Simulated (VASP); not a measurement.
# SbPd (P6_3/mmc) in VASP: notebook, part 2 of 2

VASP 6.6.1. Earlier steps stand in the parts before.

### 4 Relaxation of cell and atoms, PBEsol+D3(BJ)

This run uses another cell than the first one, of 20.10 Å³/atom.

INCAR

```
PREC = Accurate ; ENCUT = 600
EDIFF = 1E-6 ; ISMEAR = 1
SIGMA = 0.3 ; LREAL = F
LASPH = T ; NELM = 80
ALGO = Normal ; ISIF = 3
LWAVE = F ; LCHARG = F
GGA = PS ; IVDW = 12
IBRION = 2 ; NSW = 100
EDIFFG = -0.01
```

KPOINTS

```
regular mesh
0
Gamma
  4 4 3
```

POSCAR

```
SbPd
1.0
    4.0753000000      0.0000000000      0.0000000000
   -2.0376500000      3.5293130000      0.0000000000
    0.0000000000      0.0000000000      5.5910000000
Sb Pd
2 2
Direct
    0.3333333333      0.6666666667      0.2500000000
    0.6666666667      0.3333333333      0.7500000000
    0.0000000000      0.0000000000      0.0000000000
    0.0000000000      0.0000000000      0.5000000000
```

Potentials or basis: VASP PAW PBE potentials, release 64 (Sb, Pd).

Launch:

```
> cat potpaw_PBE.64/Sb/POTCAR potpaw_PBE.64/Pd/POTCAR > POTCAR
> mpirun -np 1 vasp_std > vasp.out
```

OUTCAR:

```text
PREC = Accurate
   ENCUT = 600
   EDIFF = 1E-6
   ISMEAR = 1
   LREAL = F
   LASPH = T
   NELM = 80
   ISIF = 3
   GGA = PS
   IVDW = 12
   IBRION = 2
   NSW = 100
   EDIFFG = -0.01
 IVDW          = 12

 ion  position               nearest neighbor table
   1  0.333  0.667  0.250-   3 2.74   4 2.74   3 2.74   4 2.74   3 2.74   4 2.74   2 3.65   2 3.65
                             2 3.65   2 3.65   2 3.65   2 3.65
   2  0.667  0.333  0.750-   3 2.74   4 2.74   3 2.74   4 2.74   3 2.74   4 2.74   1 3.65   1 3.65
                             1 3.65   1 3.65   1 3.65   1 3.65
   3  0.000  0.000  0.000-   1 2.74   2 2.74   2 2.74   1 2.74   2 2.74   1 2.74   4 2.80   4 2.80

   4  0.000  0.000  0.500-   1 2.74   2 2.74   2 2.74   1 2.74   2 2.74   1 2.74   3 2.80   3 2.80

  LATTYP: Found a hexagonal cell.
 ALAT       =     4.0753000000
 C/A-ratio  =     1.3719235394

  Lattice vectors:

 A1 = (   4.0753000000,   0.0000000000,   0.0000000000)
[... 173 lines left out ...]
 cond. band min:       9.4585244680   @ k =   0.2500   0.0000   0.3333
 fundamental gap:      0.0810109101
 Fermi energy:         9.4042683574

 k-point     1 :       0.0000    0.0000    0.0000
  band No.  band energies     occupation
      1      -2.6956      2.00000
      2       0.6821      2.00000
      3       3.2797      2.00000
      4       4.2024      2.00000
      5       4.2024      2.00000
      6       4.6626      2.00000
[... 416 lines left out ...]
--------------------------------------- Ionic step        7  -------------------------------------------

 number of electron      30.0000003 magnetization

 Free energy of the ion-electron system (eV)
  ---------------------------------------------------
  ext. energy  EPLUGINS =         0.00000000
  ---------------------------------------------------
  free energy    TOTEN  =       -22.87423029 eV

  energy without entropy =      -22.87514291  energy(sigma->0) =      -22.87453449

 E-fermi :  10.0380     XC(G=0): -11.6805

 val. band max:       10.0050760584   @ k =   0.0000   0.0000   0.0000
 cond. band min:      10.1114597601   @ k =   0.2500   0.0000   0.3333
 fundamental gap:      0.1063837017
 Fermi energy:        10.0379854567

 k-point     1 :       0.0000    0.0000    0.0000
  band No.  band energies     occupation
      1      -2.4201      2.00000
      2       1.1911      2.00000
      3       3.5974      2.00000
      4       4.5168      2.00000
      5       4.5168      2.00000
      6       4.9682      2.00000
[... 200 lines left out ...]
  FREE ENERGIE OF THE ION-ELECTRON SYSTEM (eV)
  ---------------------------------------------------
  free  energy   TOTEN  =       -25.2125342504 eV

  energy  without entropy=      -25.2134468732  energy(sigma->0) =      -25.21283846

 reached required accuracy - stopping structural energy minimisation
```

CONTCAR:

```text
SbPd
   1.00000000000000
     4.0302670809001588   -0.0000000000000000    0.0000000000000000
    -2.0151335404500794    3.4903133589448685    0.0000000000000000
     0.0000000000000000   -0.0000000000000000    5.5086767266489494
  Sb              Pd
     2     2
Direct
     0.3333333332999970    0.6666666667000030    0.2500000000000000
     0.6666666667000030    0.3333333332999970    0.7500000000000000
     0.0000000000000000    1.0000000000000000    0.0000000000000000
     0.0000000000000000    0.0000000000000000    0.5000000000000000

  0.00000000E+00  0.00000000E+00  0.00000000E+00
  0.00000000E+00  0.00000000E+00  0.00000000E+00
  0.00000000E+00  0.00000000E+00  0.00000000E+00
  0.00000000E+00  0.00000000E+00  0.00000000E+00
```

Wall time 78 s (1 thread of AMD EPYC 7R43 (Zen 3), shared host); peak memory 0.21 GiB.

Results:

```yaml
Free_energy: -25.2125 eV
Relaxed_volume: 19.37 Å³/atom
Relaxed_cell: a = 4.030 Å, b = 4.030 Å, c = 5.509 Å, α = 90.00°, β = 90.00°, γ = 120.00°
Space_group_after_relaxing_to_0.1_Å: P6_3/mmc (No. 194)
Energy_gained_by_relaxing: 11.4 meV/atom
Ionic_steps: 7
Pressure_after_relaxing: 0.0 GPa
Band_gap_on_the_k_mesh: zero (bands 15 and 16 overlap by 2.38 eV)
Dispersion_energy_per_atom: -0.585 eV
```

The path:
| step | energy change (eV) | largest force (eV/Å) | pressure (GPa) | volume (Å³) |
| --- | --- | --- | --- | --- |
| 1 | 0.0000 | 0.0000 | -4.70 | 80.42 |
| 2 | 0.0422 | 0.0000 | 7.95 | 73.74 |
| 3 | -0.0455 | 0.0000 | -0.05 | 77.50 |
| 4 | -0.0455 | 0.0000 | 0.06 | 77.44 |
| 5 | -0.0456 | 0.0000 | -0.07 | 77.51 |
| 6 | -0.0456 | 0.0000 | -0.06 | 77.50 |
| 7 | -0.0456 | 0.0000 | -0.02 | 77.49 |

Final structure:
```
Sb Pd
1.0
     4.03027    0.00000    0.00000
    -2.01513    3.49031    0.00000
     0.00000    0.00000    5.50868
Sb Pd
2 2
Cartesian
  0.0000 2.3269 1.3772
  2.0151 1.1634 4.1315
  -2.0151 3.4903 0.0000
  0.0000 0.0000 2.7543
```

Caveat: the k points lie up to 0.45 Å⁻¹ apart in the final cell, too coarse for converged energies and pressures of a metal; so wide a smearing shifts energies and pressures; the PAW data sets were made with another functional, which shifts forces and pressure a little; spin-orbit coupling is left out, which moves the levels of the heavy elements.

### 5 Relaxation of cell and atoms, r2SCAN

This run uses another cell than the first one, of 20.10 Å³/atom.

POSCAR is that of step 4.

INCAR.step1

```
SYSTEM = SbPd
  ALGO = Normal
  EDIFF = 1E-4
  ENCUT = 600
  GGA = PE
  ISMEAR = 1
  LASPH = .True.
  LCHARG = .False.
  LREAL = .False.
  LWAVE = .True.
  NELM = 60
  PREC = Accurate
  SIGMA = 0.3
```

INCAR.step2

```
SYSTEM = SbPd
  ALGO = Normal
  EDIFF = 1E-6
  EDIFFG = -0.01
  ENCUT = 600
  IBRION = 2
  ISIF = 3
  ISMEAR = 1
  ISTART = 1
  LASPH = .True.
  LCHARG = .False.
  LMIXTAU = .True.
  LREAL = .False.
  LWAVE = .False.
  METAGGA = R2SCAN
  NELM = 60
  NSW = 100
  PREC = Accurate
  SIGMA = 0.3
```

KPOINTS

```
k-points
0
Gamma
  4 4 3
  0 0 0
```

Launch:

```
> cat potpaw_PBE.64/Sb/POTCAR potpaw_PBE.64/Pd/POTCAR > POTCAR
> cp INCAR.step1 INCAR
> mpirun -np 1 vasp_std > vasp.out
> cp INCAR.step2 INCAR
> mpirun -np 1 vasp_std > vasp.out
```

Wall time 5 min (1 thread of AMD EPYC 7R43 (Zen 3), shared host); peak memory 0.23 GiB.

It converged, with:

| Property | Result |
| --- | --- |
| Free energy | -99.0727 eV |
| Relaxed volume | 20.54 Å³/atom |
| Relaxed cell | a = 4.097 Å, b = 4.097 Å, c = 5.654 Å, α = 90.00°, β = 90.00°, γ = 120.00° |
| Space group after relaxing (to 0.1 Å) | P6_3/mmc (No. 194) |
| Energy gained by relaxing | 3.8 meV/atom |
| Ionic steps | 5 |
| Pressure after relaxing | 0.0 GPa |
| Band gap on the k mesh | zero (bands 15 and 16 overlap by 2.31 eV) |

Step by step:
```tsv
step	energy change (eV)	largest force (eV/Å)	pressure (GPa)	volume (Å³)
1	0.0000	0.0000	2.73	80.42
2	0.0070	0.0000	-2.99	84.46
3	-0.0149	0.0000	-0.02	82.20
4	-0.0151	0.0000	-0.01	82.18
5	-0.0152	0.0000	0.00	82.17
```

Final structure:
```
Sb Pd
1.0
     4.09654    0.00000    0.00000
    -2.04827    3.54771    0.00000
     0.00000    0.00000    5.65361
Sb Pd
2 2
Cartesian
  0.0000 2.3651 1.4134
  2.0483 1.1826 4.2402
  0.0000 0.0000 0.0000
  0.0000 0.0000 2.8268
```

Levels at points of the mesh, in eV from the Fermi level:
```
           k point  band 13  band 14  band 15  band 16  band 17  band 18
(0.00, 0.00, 0.00)    -0.16     0.64     0.64     2.75     3.31     3.31
(0.50, 0.00, 0.00)    -2.38    -2.32    -2.30    -0.60     1.63     4.14
```

Caveat: the k points lie up to 0.44 Å⁻¹ apart in the final cell, too coarse for converged energies and pressures of a metal; so wide a smearing shifts energies and pressures; the PAW data sets were made with another functional, which shifts forces and pressure a little; spin-orbit coupling is left out, which moves the levels of the heavy elements.

### 6 The runs side by side

| task | level | cell | cutoff (eV) | gap on the mesh (eV) | pressure (GPa) | relaxed volume (Å³/atom) |
| --- | --- | --- | --- | --- | --- | --- |
| single point | r2SCAN | a = 4.098, b = 4.098, c = 5.650 Å, angles 90.0, 90.0, 120.0°, 4 atoms | 520 | none | 0.0 | - |
| relaxation of cell and atoms | PBEsol | relaxed from a = 4.075, b = 4.075, c = 5.591 Å, angles 90.0, 90.0, 120.0°, 4 atoms | 600 | none | 0.0 | 20.09 |
| relaxation of cell and atoms | PBEsol+D3(BJ) | relaxed from a = 4.075, b = 4.075, c = 5.591 Å, angles 90.0, 90.0, 120.0°, 4 atoms | 600 | none | 0.0 | 19.37 |
| relaxation of cell and atoms | r2SCAN | relaxed from a = 4.075, b = 4.075, c = 5.591 Å, angles 90.0, 90.0, 120.0°, 4 atoms | 600 | none | 0.0 | 20.54 |

Alike in all rows: potentials or basis VASP PAW PBE potentials, release 64 (Sb, Pd); no spin polarisation; k mesh 4 × 4 × 3; smearing methfessel-paxton 0.3 eV.

Caveats: all runs use coarse meshes; so wide a smearing shifts energies and pressures; the PAW data sets were made with another functional, which shifts forces and pressure a little; spin-orbit coupling is left out, which moves the levels of the heavy elements.

Absolute energies hang on the potentials; compare differences alone.
